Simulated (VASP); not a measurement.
# MnPbO3 (Pm-3m) in VASP: a series of runs

MnPbO3 is run at these levels: r2SCAN+U; tasks: single point.

All numbers are computed with VASP 6.6.1; they aren't measurements. Logs are shortened: lines on timing, memory, paths and dates and some standing lists are left out, and cuts for length are marked.

### 1 The cell of the first run

The structure is cubic, space group Pm-3m (No. 221). The conventional cell has a = 3.915 Å, b = 3.915 Å, c = 3.915 Å, α = 90.00°, β = 90.00°, γ = 90.00°. Mn (site symmetry m-3m) has 6 O at 1.96 Å within 2.6 Å. Within 3.6 Å of Pb (site symmetry m-3m) lie 12 O at 2.77 Å and 8 Mn at 3.39 Å. Within 2.6 Å of O (site symmetry 4/mmm) lie 2 Mn at 1.96 Å.

### 2 Single point, r2SCAN+U, collinear spin, ferromagnetic start

Contents of POSCAR:

```
MnPbO3
1.0
    3.9146330000      0.0000000000      0.0000000000
    0.0000000000      3.9146330000      0.0000000000
    0.0000000000      0.0000000000      3.9146330000
Mn Pb O
1 1 3
Direct
    0.5000000000      0.5000000000      0.5000000000
    0.0000000000      0.0000000000      0.0000000000
    0.0000000000      0.5000000000      0.5000000000
    0.5000000000      0.0000000000      0.5000000000
    0.5000000000      0.5000000000      0.0000000000
```

Contents of INCAR.step1:

```
PREC     = Accurate       # precision mode
ENCUT    = 660            # plane-wave cutoff, eV
ISMEAR   = -1             # smearing method
SIGMA    = 0.05           # smearing width, eV
LREAL    = False          # projectors in reciprocal space
LASPH    = True           # aspherical terms in the spheres
NELM     = 200            # most SCF steps
ISPIN    = 2              # spin polarisation
MAGMOM   = 4 0 0 0 0      # initial moments
LMAXMIX  = 4              # l up to which the mixer works
LDAU     = True           # DFT+U
LDAUTYPE = 2            
LDAUL    = 2 -1 -1        # shell
LDAUU    = 2 0 0          # U, eV
LDAUJ    = 0 0 0        
NBANDS   = 34             # bands
GGA      = PE             # functional
ALGO     = Normal         # electronic algorithm
EDIFF    = 1E-5           # SCF threshold, eV
LWAVE    = True           # write WAVECAR
LCHARG   = False          # write CHGCAR
GGA_COMPAT= False
```

Contents of INCAR.step2:

```
PREC     = Accurate       # precision mode
ENCUT    = 660            # plane-wave cutoff, eV
EDIFF    = 1E-6           # SCF threshold, eV
ISMEAR   = -1             # smearing method
SIGMA    = 0.05           # smearing width, eV
LREAL    = False          # projectors in reciprocal space
LASPH    = True           # aspherical terms in the spheres
NELM     = 200            # most SCF steps
ALGO     = Normal         # electronic algorithm
ISIF     = 2              # what is computed and relaxed
LWAVE    = False          # write WAVECAR
LCHARG   = False          # write CHGCAR
ISPIN    = 2              # spin polarisation
MAGMOM   = 4 0 0 0 0      # initial moments
LORBIT   = 11             # projections on sites
LMAXMIX  = 4              # l up to which the mixer works
LDAU     = True           # DFT+U
LDAUTYPE = 2            
LDAUL    = 2 -1 -1        # shell
LDAUU    = 2 0 0          # U, eV
LDAUJ    = 0 0 0        
LDAUPRINT= 1            
METAGGA  = R2SCAN         # meta-GGA
LMIXTAU  = True         
NBANDS   = 34             # bands
ISTART   = 1            
GGA_COMPAT= False
```

Contents of KPOINTS:

```
Automatic mesh
0
Gamma
  6 6 6
```

Potentials or basis: VASP PAW PBE potentials, release 64 (Mn_pv, Pb_d, O).

Command:

```sh
$ cat potpaw_PBE.64/Mn_pv/POTCAR potpaw_PBE.64/Pb_d/POTCAR potpaw_PBE.64/O/POTCAR > POTCAR
$ cp INCAR.step1 INCAR
$ mpirun -np 1 vasp_std > vasp.out
$ cp INCAR.step2 INCAR
$ mpirun -np 1 vasp_std > vasp.out
```

OUTCAR:

```text
PREC = Accurate
   ENCUT = 660
   EDIFF = 1E-6
   ISMEAR = -1
   LREAL = False
   LASPH = True
   NELM = 200
   ISIF = 2
   ISPIN = 2
   LORBIT = 11
   METAGGA = R2SCAN
   ISTART = 1

 ion  position               nearest neighbor table
   1  0.500  0.500  0.500-   3 1.96   4 1.96   5 1.96   5 1.96   4 1.96   3 1.96   2 3.39   2 3.39
                             2 3.39   2 3.39   2 3.39   2 3.39   2 3.39   2 3.39
   2  0.000  0.000  0.000-   3 2.77   4 2.77   5 2.77   3 2.77   4 2.77   3 2.77   5 2.77   3 2.77
                             4 2.77   5 2.77   4 2.77   5 2.77   1 3.39   1 3.39   1 3.39   1 3.39
   3  0.000  0.500  0.500-   1 1.96   1 1.96   2 2.77   2 2.77   2 2.77   2 2.77
   4  0.500  0.000  0.500-   1 1.96   1 1.96   2 2.77   2 2.77   2 2.77   2 2.77
   5  0.500  0.500  0.000-   1 1.96   1 1.96   2 2.77   2 2.77   2 2.77   2 2.77

  LATTYP: Found a simple cubic cell.
 ALAT       =     3.9146330000

  Lattice vectors:

 A1 = (   3.9146330000,   0.0000000000,   0.0000000000)
 A2 = (   0.0000000000,   3.9146330000,   0.0000000000)
 A3 = (   0.0000000000,   0.0000000000,   3.9146330000)

Analysis of symmetry for initial positions (statically):
=====================================================================
 Subroutine PRICEL returns:
 Original cell was already a primitive cell.

 Routine SETGRP: Setting up the symmetry group for a
 simple cubic supercell.

 Subroutine GETGRP returns: Found 48 space group operations
 (whereof 48 operations were pure point group operations)
 out of a pool of 48 trial point group operations.

The static configuration has the point symmetry O_h .

Analysis of symmetry for dynamics (positions and initial velocities):
=====================================================================
 Subroutine PRICEL returns:
 Original cell was already a primitive cell.

 Routine SETGRP: Setting up the symmetry group for a
 simple cubic supercell.

 Subroutine GETGRP returns: Found 48 space group operations
 (whereof 48 operations were pure point group operations)
 out of a pool of 48 trial point group operations.

The dynamic configuration has the point symmetry O_h .

Analysis of structural, dynamic, and magnetic symmetry:
=====================================================================
 Subroutine PRICEL returns:
 Original cell was already a primitive cell.

 Routine SETGRP: Setting up the symmetry group for a
 simple cubic supercell.

 Subroutine GETGRP returns: Found 48 space group operations
 (whereof 48 operations were pure point group operations)
 out of a pool of 48 trial point group operations.

The overall configuration has the point symmetry O_h .

 Subroutine INISYM returns: Found 48 space group operations
 (whereof 48 operations are pure point group operations),
 and found     1 'primitive' translations

----------------------------------------------------------------------------------------

                                     Primitive cell

  volume of cell :      59.9892

  direct lattice vectors                    reciprocal lattice vectors
     3.914633000  0.000000000  0.000000000     0.255451788  0.000000000  0.000000000
     0.000000000  3.914633000  0.000000000     0.000000000  0.255451788  0.000000000
     0.000000000  0.000000000  3.914633000     0.000000000  0.000000000  0.255451788

  length of vectors
     3.914633000  3.914633000  3.914633000     0.255451788  0.255451788  0.255451788

  position of ions in fractional coordinates (direct lattice)
     0.500000000  0.500000000  0.500000000
     0.000000000  0.000000000  0.000000000
[... 95 lines left out ...]
   IALGO  =     38    algorithm
   IMIX   =      4    mixing-type and parameters
     AMIX     =   0.40;   BMIX     =  1.00
     AMIX_MAG =   1.60;   BMIX_MAG =  1.00
  volume/ion in A,a.u.               =      12.00        80.97
  Fermi-wavevector in a.u.,A,eV,Ry     =   1.487492  2.810952 30.104689  2.212632
  Thomas-Fermi vector in A             =   2.600646
   LORBIT       =     11    0 simple, 1 ext, 2 COOP (PROOUT), +10 PAW based schemes
 LDA+U is selected, type is set to LDAUTYPE =  2
   angular momentum for each species LDAUL =     2   -1   -1
   U (eV)           for each species LDAUU =   2.0  0.0  0.0
   J (eV)           for each species LDAUJ =   0.0  0.0  0.0
   METAGGA = R2SCAN    functional components
   LHFCALC =     F    Hartree Fock is set to
   AEXX    =    0.0000 exact exchange contribution
   IVDW    =     0    specifies the selected vdW correction
   LEPSILON=     F    determine dielectric tensor
   LRPA    =     F    only Hartree local field effects (RPA)
 spin polarized calculation
  energy-cutoff  :      660.00
  volume of cell :       59.99
 maximum number of plane-waves:      2332
 NGX is ok and might be reduce to    36
   NGX = 17   NGY = 17   NGZ = 17

atom =   1  type =  1  l = 2

 onsite density matrix

spin component  1

  0.9554  0.0000  0.0000  0.0000 -0.0000
  0.0000  0.9554 -0.0000  0.0000 -0.0000
  0.0000 -0.0000  0.6127 -0.0000  0.0000
  0.0000  0.0000 -0.0000  0.9554 -0.0000
 -0.0000 -0.0000  0.0000 -0.0000  0.6127

spin component  2

  0.0822  0.0000 -0.0000 -0.0000  0.0000
  0.0000  0.0822  0.0000 -0.0000  0.0000
 -0.0000  0.0000  0.2344 -0.0000  0.0000
 -0.0000 -0.0000 -0.0000  0.0822  0.0000
  0.0000  0.0000  0.0000  0.0000  0.2344

 occupancies and eigenvectors

  o =  0.0822  v =  0.0000  0.0000  0.0000  0.0000  0.0000 -0.0012  0.9999 -0.0000  0.0121 -0.0000      0.0000  0.0000  0.0000  0.0000  0.0000  0.0000  0.0000  0.0000  0.0000  0.0000
  o =  0.0822  v =  0.0000  0.0000  0.0000  0.0000  0.0000  1.0000  0.0012  0.0000  0.0011 -0.0000      0.0000  0.0000  0.0000  0.0000  0.0000  0.0000  0.0000  0.0000  0.0000  0.0000
  o =  0.0822  v =  0.0000  0.0000  0.0000  0.0000  0.0000 -0.0011 -0.0121 -0.0000  0.9999  0.0000      0.0000  0.0000  0.0000  0.0000  0.0000  0.0000  0.0000  0.0000  0.0000  0.0000
  o =  0.2344  v =  0.0000  0.0000  0.0000  0.0000  0.0000 -0.0000 -0.0000  0.0452 -0.0000 -0.9990      0.0000  0.0000  0.0000  0.0000  0.0000  0.0000  0.0000  0.0000  0.0000  0.0000
  o =  0.2344  v =  0.0000  0.0000  0.0000  0.0000  0.0000  0.0000 -0.0000 -0.9990 -0.0000 -0.0452      0.0000  0.0000  0.0000  0.0000  0.0000  0.0000  0.0000  0.0000  0.0000  0.0000
  o =  0.6127  v =  0.0000 -0.0000 -0.9984 -0.0000  0.0568  0.0000  0.0000  0.0000  0.0000  0.0000      0.0000  0.0000  0.0000  0.0000  0.0000  0.0000  0.0000  0.0000  0.0000  0.0000
  o =  0.6127  v =  0.0000  0.0000  0.0568  0.0000  0.9984  0.0000  0.0000  0.0000  0.0000  0.0000      0.0000  0.0000  0.0000  0.0000  0.0000  0.0000  0.0000  0.0000  0.0000  0.0000
  o =  0.9554  v =  0.0000  0.0193  0.0000 -0.9998  0.0000  0.0000  0.0000  0.0000  0.0000  0.0000      0.0000  0.0000  0.0000  0.0000  0.0000  0.0000  0.0000  0.0000  0.0000  0.0000
  o =  0.9554  v =  1.0000  0.0000  0.0000  0.0000  0.0000  0.0000  0.0000  0.0000  0.0000  0.0000      0.0000  0.0000  0.0000  0.0000  0.0000  0.0000  0.0000  0.0000  0.0000  0.0000
  o =  0.9554  v =  0.0000  0.9998 -0.0000  0.0193 -0.0000  0.0000  0.0000  0.0000  0.0000  0.0000      0.0000  0.0000  0.0000  0.0000  0.0000  0.0000  0.0000  0.0000  0.0000  0.0000

 number of electron      45.0000002 magnetization       3.0257500

 Free energy of the ion-electron system (eV)
  ---------------------------------------------------
  ext. energy  EPLUGINS =         0.00000000
  ---------------------------------------------------
  free energy    TOTEN  =       -95.82509313 eV

  energy without entropy =      -95.81105330  energy(sigma->0) =      -95.81807321

 E-fermi :   5.6377     XC(G=0): -12.3734

 val. band max:        5.6225291316   @ k =   0.3333   0.1667   0.1667
 cond. band min:       5.6912457740   @ k =   0.5000   0.5000   0.0000
 fundamental gap:      0.0687166424
 Fermi energy:         5.6377156150

 spin component 1

 k-point     1 :       0.0000    0.0000    0.0000
  band No.  band energies     occupation
      1     -47.0076      1.00000
      2     -47.0076      1.00000
      3     -47.0075      1.00000
      4     -13.5431      1.00000
      5     -12.0984      1.00000
      6     -12.0984      1.00000
[... 729 lines left out ...]
     33      21.7245      0.00000
     34      25.8517      0.00000
 Fermi energy:         5.6377156150

 spin component 2

 k-point     1 :       0.0000    0.0000    0.0000
  band No.  band energies     occupation
      1     -42.0645      1.00000
      2     -42.0645      1.00000
      3     -42.0644      1.00000
      4     -13.7653      1.00000
      5     -12.2906      1.00000
      6     -12.2906      1.00000
[... 729 lines left out ...]
     33      22.0656      0.00000
     34      25.9130      0.00000

------------------------ aborting loop because EDIFF is reached ----------------------------------------

  FORCE on cell =-STRESS in cart. coord.  units (eV):
  Direction    XX          YY          ZZ          XY          YZ          ZX
  --------------------------------------------------------------------------------------
  -------------------------------------------------------------------------------------
  Total       -2.3674335     -2.3674335     -2.3674335      0.0000000      0.0000000      0.0000000
  in kB      -63.2288395    -63.2288395    -63.2288395      0.0000000      0.0000000      0.0000000
  external PRESSURE =     -63.2288395 kB  Pullay stress =       0.0000000 kB

 VOLUME and BASIS-vectors are now :
 -----------------------------------------------------------------------------
  energy-cutoff  :      660.00
  volume of cell :       59.99
      direct lattice vectors                 reciprocal lattice vectors
     3.914633000  0.000000000  0.000000000     0.255451788  0.000000000  0.000000000
     0.000000000  3.914633000  0.000000000     0.000000000  0.255451788  0.000000000
     0.000000000  0.000000000  3.914633000     0.000000000  0.000000000  0.255451788

 POSITION                                       TOTAL-FORCE (eV/Angst)
 -----------------------------------------------------------------------------------
      1.95732      1.95732      1.95732         0.000000      0.000000      0.000000
      0.00000      0.00000      0.00000         0.000000      0.000000      0.000000
      0.00000      1.95732      1.95732         0.000000      0.000000      0.000000
      1.95732      0.00000      1.95732         0.000000      0.000000      0.000000
      1.95732      1.95732      0.00000         0.000000      0.000000      0.000000
 -----------------------------------------------------------------------------------
    total drift:                                0.000000      0.000000      0.000000

  FREE ENERGIE OF THE ION-ELECTRON SYSTEM (eV)
  ---------------------------------------------------
  free  energy   TOTEN  =       -95.8250931266 eV

  energy  without entropy=      -95.8110532985  energy(sigma->0) =      -95.81807321

 total charge

# of ion       s       p       d       tot
------------------------------------------
    1        0.326   6.357   4.779  11.463
    2        1.485   0.339   9.862  11.686
    3        1.573   3.429   0.000   5.002
    4        1.573   3.429   0.000   5.002
    5        1.573   3.429   0.000   5.002
--------------------------------------------------
tot          6.530  16.983  14.641  38.155

 magnetization (x)

# of ion       s       p       d       tot
------------------------------------------
    1        0.013   0.015   3.375   3.403
    2       -0.061   0.017  -0.000  -0.044
    3        0.002  -0.132   0.000  -0.130
    4        0.002  -0.132   0.000  -0.130
    5        0.002  -0.132   0.000  -0.130
--------------------------------------------------
tot         -0.041  -0.365   3.375   2.970
```

Run time: 11 min. Hardware: 1 thread of Oxide Virtual Turin-like, shared host; peak memory 0.28 GiB.

What came out:

| Property | Result |
| --- | --- |
| Free energy | -95.8251 eV |
| Pressure | -6.3 GPa |
| Band gap on the k mesh | zero (filled and empty bands overlap) |
| Net moment | 3.03 μB per cell |
| Site moments | Mn +3.40; Pb -0.04; O -0.13 μB |
| Valence electrons inside the program's atomic spheres | Mn 11.46; Pb 11.69; O 5.00 |

Levels at points of the mesh, in eV from the Fermi level:
Spin up:
| k point | band 22 | band 23 | band 24 | band 25 | band 26 | band 27 |
| --- | --- | --- | --- | --- | --- | --- |
| (0.00, 0.00, 0.00) | -1.19 | -1.19 | -1.00 | -1.00 | -1.00 | 8.48 |
| (0.50, 0.00, 0.00) | -1.03 | -0.94 | -0.94 | 0.18 | 1.51 | 3.72 |
| (0.50, 0.50, 0.00) | -0.69 | -0.25 | 0.05 | 0.24 | 3.78 | 5.84 |
| (0.50, 0.50, 0.50) | -0.30 | -0.30 | -0.30 | 3.79 | 3.79 | 7.57 |
Spin down:
| k point | band 18 | band 19 | band 20 | band 21 | band 22 | band 23 | band 24 | band 25 |
| --- | --- | --- | --- | --- | --- | --- | --- | --- |
| (0.00, 0.00, 0.00) | -1.54 | -1.40 | -1.40 | -1.40 | 2.64 | 2.64 | 2.64 | 3.00 |
| (0.50, 0.00, 0.00) | -1.75 | -1.21 | -1.21 | 0.08 | 2.65 | 3.00 | 3.52 | 3.84 |
| (0.50, 0.50, 0.00) | -2.43 | -2.43 | -1.15 | -0.35 | 3.71 | 3.85 | 3.85 | 4.37 |
| (0.50, 0.50, 0.50) | -4.45 | -0.40 | -0.40 | -0.40 | 4.12 | 4.12 | 4.12 | 6.31 |

Eigenvalues of the final occupation matrices:
```tsv
site	spin	trace	eigenvalues
site 1 d	1	4.09	0.61 0.61 0.96 0.96 0.96
site 1 d	2	0.72	0.08 0.08 0.08 0.23 0.23
```

Caveat: the cell stands under tension; the PAW data sets were made with another functional, which shifts forces and pressure a little; spin-orbit coupling is left out, which moves the levels of the heavy elements; a cell with one magnetic atom can't hold antiferromagnetic order, which such compounds often take. The state reached can hang on the start; a lower one may exist.

### 3 Single point, r2SCAN+U, collinear spin, ferromagnetic start

POSCAR is that of step 2.

Contents of INCAR.step1:

```
  ALGO = Normal
  EDIFF = 1E-5
  ENCUT = 660
  GGA = PE
  GGA_COMPAT = F
  ISMEAR = -1
  ISPIN = 2
  LASPH = T
  LCHARG = F
  LDAU = T
  LDAUJ = 0 0 0
  LDAUL = 2 -1 -1
  LDAUTYPE = 2
  LDAUU = 4 0 0
  LMAXMIX = 4
  LREAL = F
  LWAVE = T
  MAGMOM = 4 0 0 0 0
  NBANDS = 34
  NELM = 200
  PREC = Accurate
  SIGMA = 0.05
```

Contents of INCAR.step2:

```
  ALGO = Normal
  EDIFF = 1E-6
  ENCUT = 660
  GGA_COMPAT = F
  ISIF = 2
  ISMEAR = -1
  ISPIN = 2
  ISTART = 1
  LASPH = T
  LCHARG = F
  LDAU = T
  LDAUJ = 0 0 0
  LDAUL = 2 -1 -1
  LDAUPRINT = 1
  LDAUTYPE = 2
  LDAUU = 4 0 0
  LMAXMIX = 4
  LMIXTAU = T
  LORBIT = 11
  LREAL = F
  LWAVE = F
  MAGMOM = 4 0 0 0 0
  METAGGA = R2SCAN
  NBANDS = 34
  NELM = 200
  PREC = Accurate
  SIGMA = 0.05
```

Contents of KPOINTS:

```
k-points
0
Gamma
  6 6 6
```

Potentials or basis: VASP PAW PBE potentials, release 64 (Mn_pv, Pb_d, O).

Command:

```sh
$ cat potpaw_PBE.64/Mn_pv/POTCAR potpaw_PBE.64/Pb_d/POTCAR potpaw_PBE.64/O/POTCAR > POTCAR
$ cp INCAR.step1 INCAR
$ mpirun -np 1 vasp_std > vasp.out
$ cp INCAR.step2 INCAR
$ mpirun -np 1 vasp_std > vasp.out
```

It took 14 min on 1 thread of Oxide Virtual Turin-like, shared host; peak memory 0.29 GiB.

Results (log left out):

- Free energy: -94.7102 eV
- Pressure: -3.3 GPa
- Band gap on the k mesh: zero (filled and empty bands overlap)
- Net moment: 3.02 μB per cell
- Site moments: Mn +3.67; Pb -0.06; O -0.21 μB
- Valence electrons inside the program's atomic spheres: Mn 11.47; Pb 11.68; O 5.00

Levels at points of the mesh, in eV from the Fermi level:
Spin up:
```
           k point  band 22  band 23  band 24  band 25  band 26  band 27
(0.00, 0.00, 0.00)    -1.33    -1.33    -0.84    -0.84    -0.84     8.54
(0.50, 0.00, 0.00)    -1.16    -0.79    -0.79     0.29     1.32     3.75
(0.50, 0.50, 0.00)    -0.76    -0.24    -0.11     0.22     3.67     5.86
(0.50, 0.50, 0.50)    -0.16    -0.16    -0.16     3.68     3.68     7.64
```
Spin down:
```tsv
k point	band 19	band 20	band 21	band 22	band 23	band 24
(0.00, 0.00, 0.00)	-1.44	-1.44	-1.44	3.79	3.79	3.79
(0.50, 0.00, 0.00)	-1.24	-1.24	0.06	3.57	3.80	4.10
(0.50, 0.50, 0.00)	-2.33	-1.05	-0.38	4.72	4.95	4.95
(0.50, 0.50, 0.50)	-0.43	-0.43	-0.43	5.28	5.28	5.28
```

Eigenvalues of the final occupation matrices:
```csv
site,spin,trace,eigenvalues
site 1 d,1,4.23,0.67 0.67 0.96 0.96 0.96
site 1 d,2,0.59,0.06 0.06 0.06 0.20 0.20
```

Caveat: the cell stands under tension; the PAW data sets were made with another functional, which shifts forces and pressure a little; spin-orbit coupling is left out, which moves the levels of the heavy elements; a cell with one magnetic atom can't hold antiferromagnetic order, which such compounds often take. The state reached can hang on the start; a lower one may exist.

The gap in the log of VASP goes by the Fermi energy; the results here count the filled bands.